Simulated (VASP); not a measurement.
# GaN (F-43m) in VASP: single point with PBE

Aim: the single point of GaN with PBE.

Everything below comes from runs of VASP 6.6.1. Logs are shortened: lines on timing, memory, paths and dates and some standing lists are left out, and cuts for length are marked.

**1. The cell of the first run**

The structure is cubic, space group F-43m (No. 216). Conventional cell: a = 4.549 Å, b = 4.549 Å, c = 4.549 Å, α = 90.00°, β = 90.00°, γ = 90.00°. Within 2.6 Å of Ga (site symmetry -43m) lie 4 N at 1.97 Å. N (site symmetry -43m) has 4 Ga at 1.97 Å within 2.6 Å.

**2. Single point, PBE**

Contents of INCAR:

```
SYSTEM = GaN
ALGO = Normal
EDIFF = 1E-6
ENCUT = 520
GGA = PE
ISIF = 2
ISMEAR = 0
LASPH = .TRUE.
LCHARG = .FALSE.
LREAL = .FALSE.
LUSENCCL = .FALSE.
LWAVE = .FALSE.
NBANDS = 16
NELM = 80
PREC = Accurate
SIGMA = 0.01
```

Contents of KPOINTS:

```
k-points
0
G
  6 6 6
  0 0 0
```

Contents of POSCAR:

```
GaN
1.0
    0.0000000000      2.2743704899      2.2743704899
    2.2743704899      0.0000000000      2.2743704899
    2.2743704899      2.2743704899      0.0000000000
Ga N
1 1
Direct
    0.0000000000      0.0000000000      0.0000000000
    0.7500000000      0.7500000000      0.7500000000
```

Potentials or basis: VASP PAW PBE potentials, release 64 (Ga_d, N).

Started as:

```
cat potpaw_PBE.64/Ga_d/POTCAR potpaw_PBE.64/N/POTCAR > POTCAR
mpirun -np 1 vasp_std > vasp.out
```

OUTCAR:

```text
SYSTEM = GaN
   EDIFF = 1E-6
   ENCUT = 520
   GGA = PE
   ISIF = 2
   ISMEAR = 0
   LASPH = .TRUE.
   LREAL = .FALSE.
   NELM = 80
   PREC = Accurate

 ion  position               nearest neighbor table
   1  0.000  0.000  0.000-   2 1.97   2 1.97   2 1.97   2 1.97
   2  0.750  0.750  0.750-   1 1.97   1 1.97   1 1.97   1 1.97

  LATTYP: Found a face centered cubic cell.
 ALAT       =     4.5487409798

  Lattice vectors:

 A1 = (   0.0000000000,   2.2743704899,   2.2743704899)
 A2 = (   2.2743704899,   0.0000000000,   2.2743704899)
 A3 = (   2.2743704899,   2.2743704899,   0.0000000000)

Analysis of symmetry for initial positions (statically):
=====================================================================
 Subroutine PRICEL returns:
 Original cell was already a primitive cell.

 Routine SETGRP: Setting up the symmetry group for a
 face centered cubic supercell.

 Subroutine GETGRP returns: Found 24 space group operations
 (whereof 24 operations were pure point group operations)
 out of a pool of 48 trial point group operations.

The static configuration has the point symmetry T_d .

Analysis of symmetry for dynamics (positions and initial velocities):
=====================================================================
 Subroutine PRICEL returns:
 Original cell was already a primitive cell.

 Routine SETGRP: Setting up the symmetry group for a
 face centered cubic supercell.

 Subroutine GETGRP returns: Found 24 space group operations
 (whereof 24 operations were pure point group operations)
 out of a pool of 48 trial point group operations.

The dynamic configuration has the point symmetry T_d .

 Subroutine INISYM returns: Found 24 space group operations
 (whereof 24 operations are pure point group operations),
 and found     1 'primitive' translations

----------------------------------------------------------------------------------------

                                     Primitive cell

  volume of cell :      23.5296

  direct lattice vectors                    reciprocal lattice vectors
     0.000000000  2.274370490  2.274370490    -0.219841051  0.219841051  0.219841051
     2.274370490  0.000000000  2.274370490     0.219841051 -0.219841051  0.219841051
     2.274370490  2.274370490  0.000000000     0.219841051  0.219841051 -0.219841051

  length of vectors
     3.216445593  3.216445593  3.216445593     0.380775871  0.380775871  0.380775871

[... 70 lines left out ...]
   NELM   =     80;   NELMIN=  2; NELMDL= -5     # of ELM steps
   EDIFF  = 0.1E-05   stopping-criterion for ELM
   LREAL  =      F    real-space projection
   EDIFFG = 0.1E-04   stopping-criterion for IOM
   NSW    =      0    number of steps for IOM
   IBRION =     -1    ionic relax: 0-MD 1-quasi-New 2-CG
   NFREE  =      0    steps in history (QN), initial steepest desc. (CG)
   ISIF   =      2    stress and relaxation
   ISYM   =      2    0-nonsym 1-usesym 2-fastsym
   POTIM  = 0.5000    time-step for ionic-motion
   TEBEG  =    0.0;   TEEND  =   0.0 temperature during run
   PSTRESS=    0.0 pullay stress
   NELECT =      18.0000    total number of electrons
   NUPDOWN=      -1.0000    fix difference up-down
   EMIN   =  10.00;   EMAX   =-10.00  energy-range for DOS
   EFERMI =   0.00;   METHOD = LEGACY
   ISMEAR =     0;   SIGMA  =   0.01  broadening in eV -4-tet -1-fermi 0-gaus
   EFERMI_NEDOS =   21; number of points for ismear=-14 and -15
   IALGO  =     38    algorithm
   IMIX   =      4    mixing-type and parameters
     AMIX     =   0.40;   BMIX     =  1.00
     AMIX_MAG =   1.60;   BMIX_MAG =  1.00
  volume/ion in A,a.u.               =      11.76        79.39
  Fermi-wavevector in a.u.,A,eV,Ry     =   1.497250  2.829393 30.500982  2.241759
  Thomas-Fermi vector in A             =   2.609162
   LORBIT       =      0    0 simple, 1 ext, 2 COOP (PROOUT), +10 PAW based schemes
   GGA     = PE    functional components
   LHFCALC =     F    Hartree Fock is set to
   AEXX    =    0.0000 exact exchange contribution
   IVDW    =     0    specifies the selected vdW correction
   LEPSILON=     F    determine dielectric tensor
   LRPA    =     F    only Hartree local field effects (RPA)
 non-spin polarized calculation
 Gauss-broadening in eV      SIGMA  =   0.01
  energy-cutoff  :      520.00
  volume of cell :       23.53
 maximum number of plane-waves:       641
   NGX = 11   NGY = 11   NGZ = 11

 number of electron      17.9999986 magnetization

 Free energy of the ion-electron system (eV)
  ---------------------------------------------------
  ext. energy  EPLUGINS =         0.00000000
  ---------------------------------------------------
  free energy    TOTEN  =       -12.14884063 eV

  energy without entropy =      -12.14884063  energy(sigma->0) =      -12.14884063

 E-fermi :   5.0967     XC(G=0): -11.5186

 val. band max:        4.9902709064   @ k =   0.0000   0.0000   0.0000
 cond. band min:       6.5340509449   @ k =   0.0000   0.0000   0.0000
 fundamental gap:      1.5437800385
 Fermi energy:         5.0966856166

 k-point     1 :       0.0000    0.0000    0.0000
  band No.  band energies     occupation
      1     -10.7123      2.00000
      2      -8.4373      2.00000
      3      -8.4373      2.00000
      4      -8.4373      2.00000
      5      -8.1448      2.00000
      6      -8.1448      2.00000
[... 281 lines left out ...]
      3      -8.2510      2.00000
      4      -8.1516      2.00000
      5      -8.1077      2.00000
      6      -6.2702      2.00000
[... 8 lines left out ...]
     15      25.3674      0.00000
     16      27.5275      0.00000

------------------------ aborting loop because EDIFF is reached ----------------------------------------

  FORCE on cell =-STRESS in cart. coord.  units (eV):
  Direction    XX          YY          ZZ          XY          YZ          ZX
  --------------------------------------------------------------------------------------
  -------------------------------------------------------------------------------------
  Total        0.0043192      0.0043192      0.0043192     -0.0000000      0.0000000      0.0000000
  in kB        0.2941015      0.2941015      0.2941015     -0.0000000      0.0000000      0.0000000
  external PRESSURE =       0.2941015 kB  Pullay stress =       0.0000000 kB

 VOLUME and BASIS-vectors are now :
 -----------------------------------------------------------------------------
  energy-cutoff  :      520.00
  volume of cell :       23.53
      direct lattice vectors                 reciprocal lattice vectors
     0.000000000  2.274370490  2.274370490    -0.219841051  0.219841051  0.219841051
     2.274370490  0.000000000  2.274370490     0.219841051 -0.219841051  0.219841051
     2.274370490  2.274370490  0.000000000     0.219841051  0.219841051 -0.219841051

 POSITION                                       TOTAL-FORCE (eV/Angst)
 -----------------------------------------------------------------------------------
      0.00000      0.00000      0.00000        -0.000000      0.000000      0.000000
      3.41156      3.41156      3.41156         0.000000     -0.000000     -0.000000
 -----------------------------------------------------------------------------------
    total drift:                               -0.000002     -0.000002     -0.000001

  FREE ENERGIE OF THE ION-ELECTRON SYSTEM (eV)
  ---------------------------------------------------
  free  energy   TOTEN  =       -12.1488406269 eV

  energy  without entropy=      -12.1488406269  energy(sigma->0) =      -12.14884063
```

stdout:

```text
Offloading initialized ...    1 GPUs detected
 POSCAR found type information on POSCAR GaN
 POSCAR found :  2 types and       2 ions
 scaLAPACK will be used selectively (only on CPU)
 LDA part: xc-table for (Slater+PW92), standard interpolation
 POSCAR, INCAR and KPOINTS ok, starting setup
 FFT: planning ... GRIDC
 FFT: planning ... GRID_SOFT
 FFT: planning ... GRID
 WAVECAR not read
 entering main loop
```

Run time: 26 s. Hardware: 1 × NVIDIA H100 80GB with 1 thread of AMD EPYC 7R13 (Zen 3), shared host; peak memory 1.2 GiB.

Results:

```
Free energy            : -12.1488 eV
Pressure               : 0.0 GPa
Band gap on the k mesh : 1.54 eV, direct
```

Levels at points of the mesh, in eV from the valence-band top:
```csv
k point,band 7,band 8,band 9,band 10,band 11,band 12
"(0.00, 0.00, 0.00)",0.00,0.00,0.00,1.54,10.12,10.12
"(0.50, 0.00, 0.00)",-6.86,-0.93,-0.93,4.45,8.59,10.22
"(0.50, 0.50, 0.00)",-6.01,-2.61,-2.61,3.34,6.49,11.52
```
